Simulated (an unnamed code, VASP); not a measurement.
## HfTeO in two plane-wave programs

Aim: how closely do two programs agree when they are given the same cell, functional and k mesh? The structure shown is the start of the unnamed-code relaxation below; VASP solves that cell, so the two are compared at the walk's first step.

Program: the unnamed code. Level of theory: plane waves, with VASP 6.6.1 beside it; LDA. Results are calculated unless marked as measured.

## Step 1: Set-up

The cell holds 3 atoms: 1 Hf, 1 Te and 1 O. Its edges and angles: a = 3.495 Å, b = 3.495 Å, c = 29.552 Å, α = 90.0°, β = 90.0°, γ = 120.0°. Vacuum lies along c. The height across the vacuum is the one that the program set for its solve, not the one typed.

## Step 2: unnamed code: relaxation, LDA

The unnamed code runs on its default PAW (the set named soft_2) files.

The two programs are compared at the cell with which this relaxation starts, whose forces are those of its first step.

input.yaml reads:

```yaml
crystal:
  lattice:
    - [3.4949997659, 2.9e-09, 0.0]
    - [-1.7474998855, 3.0267585821, 0.0]
    - [0.0, 0.0, 19.13981469]
  atoms:
    - { symbol: Hf, position: [0.3333333333, 0.6666666667, 0.48583828] }
    - { symbol: Te, position: [0.0, 0.0, 0.57513553] }
    - { symbol: O, position: [0.6666666667, 0.3333333333, 0.42486447] }
  periodic: [true, true, false]
kpoints:
  mp_grid: { grid: [7, 7, 1] }
scf:
  occupations: { method: fermi_dirac, width: 0.05 }
hamiltonian:
  xc: lda
output:
  forces: true
  stress: true
relax:
  f_tol: 0.02
  max_steps: 50
  cell: {}
```

Started as:

```sh
$ dft run input.yaml --threads 1 --pin off --max-ram 4096MiB --backend cpu --events-out ev --progress --plain --runs-dir out
```

Numbers of over 12 decimals in the logs are rounded to 6 here.

Output:

```text
Warning: crystal.periodic: the lattice vector that does not repeat stood 0.000° off the slab's normal, 19.140 Å along it as the deck builds it. The run solves the slab on a vector along the normal, 29.552 Å long, with every atom where it was (on the deck's vector they left 16.26 Å outside them, and the widest stretch free of ions among them is 1.71 Å). A fractional position that the run reports is one of the run's ce [...]
crystal.periodic: the lattice vector that does not repeat stood 0.000° off the slab's normal, 19.140 Å along it as the deck builds it. The run solves the slab on a vector along the normal, 29.552 Å long, with every atom where it was (on the deck's vector they left 16.26 Å outside them, and the widest stretch free of ions among them is 1.71 Å). A fractional position that the run reports is one of the run's cell, which [...]
Engine: dft, aarch64-unknown-linux-gnu
Pseudopotentials: kind: paw
Pseudopotential: Hf, paw, valence charge 26, recommended cutoff 420 eV (normal), Hf.paw
Pseudopotential: Te, paw, valence charge 16, recommended cutoff 420 eV (normal), Te.paw
Pseudopotential: O, paw, valence charge 6, recommended cutoff 420 eV (normal), O.paw
Functional definition: SPW92
  exchange = slater_x
  correlation = pw_c
Crystal: 3 atoms, lattice volume = 312.620 Å³
Basis set: ecut = 420 eV, 6093 PW (Γ)
Bands: 29, of which v1, the nominal top of the filled ones, is band 24 counted from 1 (23 counted from 0)
Symmetry: 6 space group operations
Space group: P3m1 (ITA 156), of the structure as read, at distance tolerance 6.8e-5 Å
k-points: 8 of 49 (time reversal used)
Non-local potential: Hf, projectors of the file, l = 0: 3, l = 1: 2, l = 2: 2, l = 3: 3
Non-local potential: Te, projectors of the file, l = 0: 2, l = 1: 2, l = 2: 2, l = 3: 2
Non-local potential: O, projectors of the file, l = 0: 2, l = 1: 2, l = 2: 1
PAW form: soft (Blöchl's): semilocal exchange-correlation on the pseudo side does not see the compensation charge
PAW frozen core: Hf, regenerated for the run's functional, and the local potential with it (the file was generated under x = pbe(κ = 0.804, μ = 0.219515), c = pbe(β = 0.066725))
PAW frozen core: Te, regenerated for the run's functional, and the local potential with it (the file was generated under x = pbe(κ = 0.804, μ = 0.219515), c = pbe(β = 0.066725))
PAW frozen core: O, regenerated for the run's functional, and the local potential with it (the file was generated under x = pbe(κ = 0.804, μ = 0.219515), c = pbe(β = 0.066725))
PAW one-centre angular grid: Hf, 590 points (default); XC on 64 Gauss nodes
PAW one-centre angular grid: Te, 590 points (default); XC on 64 Gauss nodes
PAW one-centre angular grid: O, 110 points (default); XC on 64 Gauss nodes
[...]
Crystal: 3 atoms, lattice volume = 305.816 Å³
Basis set: ecut = 420 eV, 5937 PW (Γ)
iter 1 solved again at ethr=3.31e-4 eV; its pass at ethr=3.10e-3 eV (dr2=1.59e-1 eV) is discarded
SCF iter   1: F=—  HF=-22862.261376 eV  |F-HF|=—  |Δ(HF+E_count)|=         —  Δρ=5.03e-3  dr2=1.62e-1  ethr=3.31e-4  ⟨swp⟩=2.4  Hψ=1660  notcnv=0
preconditioner: auto → LDOS  [insulator: Δε(μ)=0.630 eV  Ē_g=12.725 eV  σ=0.050 eV  W_gap=0.91  n_scr=18 (ndim 8)  ℏωp=11.6 eV  f_vac=0.787  D(μ)=1.51/eV (n_scr^D=8)  ε∞_Penn≈1.8  β→1.0]
SCF iter   2: F=—  HF=-22862.209258 eV  |F-HF|=—  |Δ(HF+E_count)|=   5.21e-2  Δρ=3.66e-3  dr2=4.11e-2  ethr=3.31e-4  ⟨swp⟩=5.0  Hψ=663  notcnv=0
SCF iter   3: F=—  HF=-22862.202709 eV  |F-HF|=—  |Δ(HF+E_count)|=   6.55e-3  Δρ=9.50e-4  dr2=5.18e-3  ethr=8.56e-5  ⟨swp⟩=4.2  Hψ=537  notcnv=0  defer=1
SCF iter   4: F=—  HF=-22862.201683 eV  |F-HF|=—  |Δ(HF+E_count)|=   1.03e-3  Δρ=3.34e-4  dr2=5.00e-4  ethr=1.08e-5  ⟨swp⟩=3.4  Hψ=498  notcnv=0  defer=1
SCF iter   5: F=—  HF=-22862.201585 eV  |F-HF|=—  |Δ(HF+E_count)|=   9.75e-5  Δρ=7.92e-5  dr2=4.34e-5  ethr=1.04e-6  ⟨swp⟩=3.2  Hψ=575  notcnv=0
SCF iter   6: F=—  HF=-22862.201559 eV  |F-HF|=—  |Δ(HF+E_count)|=   2.66e-5  Δρ=3.55e-5  dr2=4.23e-6  ethr=9.04e-8  ⟨swp⟩=3.0  Hψ=516  notcnv=0
SCF iter   7: F=-22862.201560 eV  HF=-22862.201559 eV  |F-HF|=7.64e-7  |Δ(HF+E_count)|=   2.81e-7  Δρ=9.78e-6  dr2=1.80e-7  ethr=6.25e-10  ⟨swp⟩=6.1  Hψ=1484  notcnv=0
SCF 3 converged in 7 iterations: F = -22862.201560 eV  dr2 = 1.80e-7
relax step   3: F+E_penalty+E_count = -22862.20155967 eV  Δ(F+E_penalty+E_count) = -1.334e-1 eV  max|allowed force component| = 1.841e-1 eV/Å  Δτ_max = 0.1062 Å  P = +0.631 N/m  Ω = 305.816 Å³  energy of the carried Pulay correction = +2.623e-3 eV  fix = [c, alpha, beta]  reactions: c +0.000 N/m  (7 SCF iters, dr2 threshold 3.00e-7 eV, accepted)
[...]
relax step   4: F+E_penalty+E_count = -22862.20306379 eV  Δ(F+E_penalty+E_count) = -1.504e-3 eV  max|allowed force component| = 1.759e-2 eV/Å  Δτ_max = 0.0074 Å  P = -0.099 N/m  Ω = 307.691 Å³  energy of the carried Pulay correction = +1.894e-3 eV  fix = [c, alpha, beta]  reactions: c -0.000 N/m  (6 SCF iters, dr2 threshold 3.00e-7 eV, accepted)
[...]
relax step   5: F+E_penalty+E_count = -22862.20329718 eV  Δ(F+E_penalty+E_count) = -2.334e-4 eV  max|allowed force component| = 7.614e-3 eV/Å  Δτ_max = 0.0024 Å  P = -0.015 N/m  Ω = 307.260 Å³  energy of the carried Pulay correction = +2.062e-3 eV  fix = [c, alpha, beta]  reactions: c -0.000 N/m  (5 SCF iters, dr2 threshold 1.47e-8 eV, accepted)
[...]
relax step   6: F+E_penalty+E_count = -22862.20134897 eV  Δ(F+E_penalty+E_count) = +1.948e-3 eV  max|allowed force component| = 7.595e-3 eV/Å  Δτ_max = 0.0000 Å  P = -0.039 N/m  Ω = 307.260 Å³  fix = [c, alpha, beta]  reactions: c -0.000 N/m  stress off target by 3.93e-2 N/m on what of the cell is left free  SCF on the basis re-selected at this cell (its energy is not comparable with the rows above)  (7 SCF iters)
basis re-selected at this cell: Δ(F+E_penalty+E_count) = +1.948e-3 eV, ΔP = -0.024 N/m vs the last step (what re-selecting the basis moved, of the pressure what is left beyond the Pulay correction that the steps carried, after the strain that the cell walked since its last selection, with what the two solves' SCF thresholds leave and, on support functions, any second-order correction that the steps lacked; it is no m [...]
SCF converged after 7 iterations
Free energy (F): -22862.201349 eV
Harris-Foulkes:  -22862.201349 eV  (|F-HF|=1.24e-10)
Internal energy: -22862.186504 eV  (E = F + TS)
E sigma→0 (E₀):  -22862.193926 eV
Entropy (-TS):   -0.014845 eV (-4.948 meV/atom)
Fermi energy:    -3.307818 eV
--- Per-component energies (eV) ---
  E_band       = -1166.629440
  E_kinetic    = 780.698004
  E_local      = -129113.966915  (includes V_loc(G=0)·N_el)
  E_nonlocal   = -1486.808487
  E_hartree    = 64060.854044
  E_xc         = -494.350552
  E_vxc        = -465.329572  (∫ρ·V_xc dr)
  E_paw        = -11342.361419  (= ΣΔE_a)
  E_vpaw       = 997.066940  (= ΣTr[D̂ρ^β])
  E_aug_tail   = 0.002295  (compensation charges beyond the density's cutoff)
  E_ewald      = 54730.513701
  E_core_change = 3.232825  (= ΣΔE_core)
  E_smearing   = -0.014845  (= −TS)
  E_closure    = -0.000000  (closes the sum)
  Σ components = -22862.201349   (vs F -22862.201349, Δ=0.00e0)
--- Forces (eV/Å), atoms counted from 1 ---
  atom   1  Hf     0.00000000     0.00000000     0.00615596
  atom   2  Te     0.00000000    -0.00000000    -0.00746264
  atom   3  O      0.00000000     0.00000000     0.00170522
  max |Σ_I F_I| component: 3.99e-4 eV/Å
--- 2D stress c σ (N/m, compression-positive) ---
       -0.039253      -0.000000      -0.000000
        0.000000      -0.039253      -0.000000
       -0.000000      -0.000000      -0.000000
  P = ½ c Tr σ = -0.0393 N/m
--- Relaxed structure (5 steps of the walk, 5 accepted, 1 SCFs on fresh bases) ---
  F+E_penalty+E_count = -22862.20134897 eV   max|allowed force component| = 7.595e-3 eV/Å   (the final SCF, on the basis selected at the relaxed cell)
  cell:  # Å, volume = 307.2605 Å³
    - [3.464912, 2.8970862973196685e-9, 0]
    - [-1.732456, 3.000702, 0]
    - [0, 0, 29.552320]
  atoms:
    - { symbol: Hf, position: [0.333333, 0.666667, 0.306349] }
    - { symbol: Te, position: [0, 0, 0.373798] }
    - { symbol: O, position: [0.666667, 0.333333, 0.282169] }
```

It took 31 s on 1 thread of Arm Neoverse V2, shared host; peak memory 0.44 GiB.

## Step 3: VASP: single point, LDA, start cell

The same cell, functional (in two slightly different forms), mesh and smearing now go to VASP, with its own data sets.

Lines of VASP's logs that name or quote its potential files are left out.

INCAR reads:

```
SYSTEM = HfTeO
PREC = Accurate
ENCUT = 520
EDIFF = 1E-06
NELM = 120
ISMEAR = -1
SIGMA = 0.05
LREAL = .FALSE.
ALGO = Normal
GGA = PW92
NBANDS = 17
LASPH = .TRUE.
LORBIT = 11
LWAVE = .FALSE.
LCHARG = .FALSE.
ISIF = 2
LDIPOL = .TRUE.
IDIPOL = 3
DIPOL = 0.5 0.5 0.321
LVHAR = .TRUE.
GGA_COMPAT = .FALSE.
NELMDL = -8
```

POSCAR reads:

```
HfTeO
1.0
    3.4950000000      0.0000000000      0.0000000000
   -1.7475000000      3.0267590000      0.0000000000
    0.0000000000      0.0000000000     29.5523200000
Hf Te O
1 1 1
Direct
    0.3333332783      0.6666665565      0.3146573602
    0.9999999450      0.9999998898      0.3724914660
    0.6666666116      0.3333332232      0.2751671273
```

KPOINTS reads:

```
Automatic mesh
0
Gamma
7 7 1
0 0 0
```

PAW data sets: Hf_pv, Te and O (LDA family, release 64).

Started as:

```sh
$ mpirun -np 1 vasp_std
```

Output:

```text
[banner, memory and clock lines left out]
running    1 mpi-ranks, on    1 nodes
 distrk:  each k-point on    1 cores,    1 groups
 distr:  one band on    1 cores,    1 groups

 POSCAR found type information on POSCAR HfTeO
 POSCAR found :  3 types and       3 ions
|                                                                             |
|               ----> ADVICE to this user running VASP <----                  |
|                                                                             |
|     You enforced a specific xc type in the INCAR file but a different       |
|     [... a line on the potential file left out ...]
|     I HOPE YOU KNOW WHAT YOU ARE DOING!                                     |
|                                                                             |

 LDA part: xc-table for (Slater(with rela. corr.)+PW92), standard interpolation
 POSCAR, INCAR and KPOINTS ok, starting setup
 FFT: planning ... GRIDC
 FFT: planning ... GRID_SOFT
 FFT: planning ... GRID
 WAVECAR not read
 entering main loop
       N       E                     dE             d eps       ncg     rms          rms(c)
DAV:   1     0.118104395171E+03    0.11810E+03   -0.93716E+03   352   0.916E+02
DAV:   2    -0.987286495984E+01   -0.12798E+03   -0.12380E+03   369   0.177E+02
DAV:   3    -0.270720826691E+02   -0.17199E+02   -0.17020E+02   396   0.664E+01
DAV:   4    -0.274376603546E+02   -0.36558E+00   -0.36448E+00   381   0.110E+01
DAV:   5    -0.274464958338E+02   -0.88355E-02   -0.88266E-02   408   0.148E+00
DAV:   6    -0.274467644261E+02   -0.26859E-03   -0.26859E-03   408   0.196E-01
DAV:   7    -0.274467665128E+02   -0.20867E-05   -0.20866E-05   408   0.176E-02
DAV:   8    -0.274467665440E+02   -0.31193E-07   -0.31133E-07   344   0.215E-03    0.497E+01
DAV:   9    -0.249410830064E+02    0.25057E+01   -0.15136E+01   339   0.256E+01    0.398E+01
DAV:  10    -0.262438679946E+02   -0.13028E+01   -0.29710E+01   350   0.287E+01    0.994E+00
DAV:  11    -0.242512882346E+02    0.19926E+01   -0.66761E+00   387   0.157E+01    0.203E+00
DAV:  12    -0.243165002787E+02   -0.65212E-01   -0.92644E-01   350   0.528E+00    0.318E+00
DAV:  13    -0.243086319947E+02    0.78683E-02   -0.24591E-02   392   0.972E-01    0.215E+00
DAV:  14    -0.243033739436E+02    0.52581E-02   -0.34927E-02   342   0.107E+00    0.601E-01
[...]
DAV:  21    -0.243046624325E+02   -0.60378E-04   -0.72925E-06   358   0.920E-03    0.219E-02
DAV:  22    -0.243046832820E+02   -0.20850E-04   -0.17110E-06   311   0.721E-03    0.911E-03
DAV:  23    -0.243047063315E+02   -0.23049E-04   -0.17452E-06   273   0.704E-03    0.518E-03
DAV:  24    -0.243047109990E+02   -0.46675E-05   -0.13643E-07   316   0.216E-03    0.263E-03
DAV:  25    -0.243047192203E+02   -0.82214E-05   -0.33941E-07   256   0.216E-03    0.291E-03
DAV:  26    -0.243047208142E+02   -0.15938E-05   -0.35738E-08   300   0.987E-04    0.135E-03
DAV:  27    -0.243047238180E+02   -0.30039E-05   -0.96089E-08   264   0.134E-03    0.885E-04
DAV:  28    -0.243047244687E+02   -0.65065E-06   -0.10229E-08   291   0.519E-04
   1 F= -.24304724E+02 E0= -.24302468E+02  d E =-.451385E-02
```

Hardware: 1 MPI rank of Intel Xeon Platinum 8559C (Emerald Rapids), shared host.

Parts of OUTCAR (step 3):

```text
ion  position               nearest neighbor table
   1  0.333  0.667  0.315-   3 2.33   3 2.33   3 2.33   2 2.64   2 2.64   2 2.64
   2  1.000  1.000  0.372-   1 2.64   1 2.64   1 2.64
   3  0.667  0.333  0.275-   1 2.33   1 2.33   1 2.33

  LATTYP: Found a hexagonal cell.
 ALAT       =     3.4950000000
 C/A-ratio  =     8.4555994278

 Subroutine GETGRP returns: Found  6 space group operations
 (whereof  6 operations were pure point group operations)

The static configuration has the point symmetry C_3v.

 Found      8 irreducible k-points:

   k-points           NKPTS =      8   k-points in BZ     NKDIM =      8   number of bands    NBANDS=     17

   dimension x,y,z NGX =    28 NGY =   28 NGZ =  224
   dimension x,y,z NGXF=    56 NGYF=   56 NGZF=  448

   ENCUT  =  520.0 eV  38.22 Ry    6.18 a.u.   6.50  6.50 54.95*2*pi/ulx,y,z

   NELECT =      22.0000    total number of electrons

 k-points in reciprocal lattice and weights: Automatic mesh
   0.00000000  0.00000000  0.00000000       0.020
   0.14285714  0.00000000  0.00000000       0.122
   0.28571429  0.00000000  0.00000000       0.122
   0.42857143 -0.00000000  0.00000000       0.122
   0.14285714  0.14285714  0.00000000       0.122
   0.28571429  0.14285714  0.00000000       0.245
   0.42857143  0.14285714  0.00000000       0.122
   0.28571429  0.28571429  0.00000000       0.122

 dipolmoment           0.000000      0.000000     -0.111444 electrons x Angstroem

 average (electrostatic) potential at core
       1 -46.8399       2 -98.2941       3 -79.5922

 E-fermi :  -3.3128

 k-point     1 :       0.0000    0.0000    0.0000
  band No.  band energies     occupation
    ...
      7      -7.2100      2.00000
      8      -7.2100      2.00000
      9      -5.8372      2.00000
     10      -3.3927      1.66363
     11      -3.3927      1.66363
     12      -2.1137      0.00000
     13      -2.0760      0.00000
     14      -2.0760      0.00000
     15      -0.0031      0.00000
     16       1.0688      0.00000
    ...

 k-point     2 :       0.1429    0.0000    0.0000
  band No.  band energies     occupation
    ...
      7      -7.4068      2.00000
      8      -7.1068      2.00000
      9      -5.6227      2.00000
     10      -4.9006      2.00000
     11      -3.9992      2.00000
     12      -2.3741      0.00000
     13      -1.5274      0.00000
     14      -1.4170      0.00000
     15       0.5182      0.00000
     16       0.8848      0.00000
    ...

 k-point     3 :       0.2857    0.0000    0.0000
  band No.  band energies     occupation
    ...
      7      -7.6185      2.00000
      8      -7.0003      2.00000
      9      -6.9536      2.00000
     10      -5.3020      2.00000
     11      -4.6316      2.00000
     12      -2.8983      0.00050
     13      -0.8487      0.00000
     14      -0.5738      0.00000
     15       0.2380      0.00000
     16       1.7436      0.00000
    ...

  Total        0.4453683      0.4453684      0.8516407     -0.0000000     -0.0000000     -0.0000000
  in kB        2.2825131      2.2825134      4.3646596     -0.0000000     -0.0000000     -0.0000000
  external PRESSURE =       2.9765621 kB  Pullay stress =       0.0000000 kB

  energy-cutoff  :      520.00
  volume of cell :      312.62
      direct lattice vectors                 reciprocal lattice vectors
     3.495000000  0.000000000  0.000000000     0.286123033  0.165193198  0.000000000
    -1.747500000  3.026759000  0.000000000     0.000000000  0.330386397  0.000000000
     0.000000000  0.000000000 29.552320000     0.000000000  0.000000000  0.033838291

 POSITION                                       TOTAL-FORCE (eV/Angst)
 -----------------------------------------------------------------------------------
      0.00000      2.01784      9.29885         0.000000     -0.000000     -7.433554
      1.74750      3.02676     11.00799         0.000000      0.000000      3.319668
      1.74750      1.00892      8.13183        -0.000000      0.000000      4.113886
 -----------------------------------------------------------------------------------
    total drift:                               -0.000001      0.000575      0.000579

  FREE ENERGIE OF THE ION-ELECTRON SYSTEM (eV)
  ---------------------------------------------------
  free  energy   TOTEN  =       -24.3047244687 eV

  energy  without entropy=      -24.3002106198  energy(sigma->0) =      -24.30246754

 vacuum level on the upper side and lower side of the slab         1.155         3.062

 total charge
# of ion       s       p       d       tot
------------------------------------------
    1        0.314   6.517   1.546   8.377
    2        1.384   2.219   0.064   3.667
    3        1.561   3.294   0.000   4.855
--------------------------------------------------
tot          3.259  12.030   1.610  16.899

[... 3 further parts left out ...]
```

## Step 4: Side by side

Known differences besides the potentials themselves: the unnamed code cuts the interaction across the vacuum, VASP repeats the sheet with a dipole correction (LDIPOL); the data sets hold 48 valence electrons in the unnamed code (on its default PAW (the set named soft_2) files) and 22 in VASP; the cutoff is 420 eV in the unnamed code and 520 eV in VASP; VASP's log shows a relativistic correction to its local exchange, the unnamed code's none. Total energies have different zeros and are not compared.

Forces (eV/Å; atoms numbered as in POSCAR):

```
atom       unnamed x, y, z          VASP x, y, z
 Hf1  0.000, 0.000, -7.317  0.000, 0.000, -7.434
 Te2   0.000, 0.000, 3.288   0.000, 0.000, 3.320
  O3   0.000, 0.000, 4.029   0.000, 0.000, 4.114
```

The forces differ by 49 meV/Å r.m.s., which is 1.6 % of the r.m.s. force of 3.041 eV/Å (both taken over all components). Where the cell holds vacuum, a pressure given here is an average over it and none of the material.

## Step 5: Outcome

| Quantity | Value |
| --- | --- |
| r.m.s. force difference (single point, LDA, start cell) | 1.6 % of the r.m.s. force |

**Reading.** The r.m.s. force difference is 1.6 % of the r.m.s. force (single point, LDA, start cell), within the 3 % picked in this series as the mark of a large difference. The data sets hold unlike numbers of valence electrons (48 in the unnamed code and 22 in VASP), so part of the differences may come from the potentials. How closely two codes agree says nothing of how well the functional describes the real material.

[Lines on the potential files, build, host, timing and source positions are cut from VASP's logs without a mark.]

[Logs are printed without paths, hosts, clocks, repeated set-up lines and the standing remarks that a program may print on its own settings, such as how far it seeks lower states.]

[Hosts, paths, dates, database ids (printed as entryN), source tags and the programs' standing remarks are cut or masked in the printed files.]

[VASP runs that did not converge can be left out without a line of their own.]
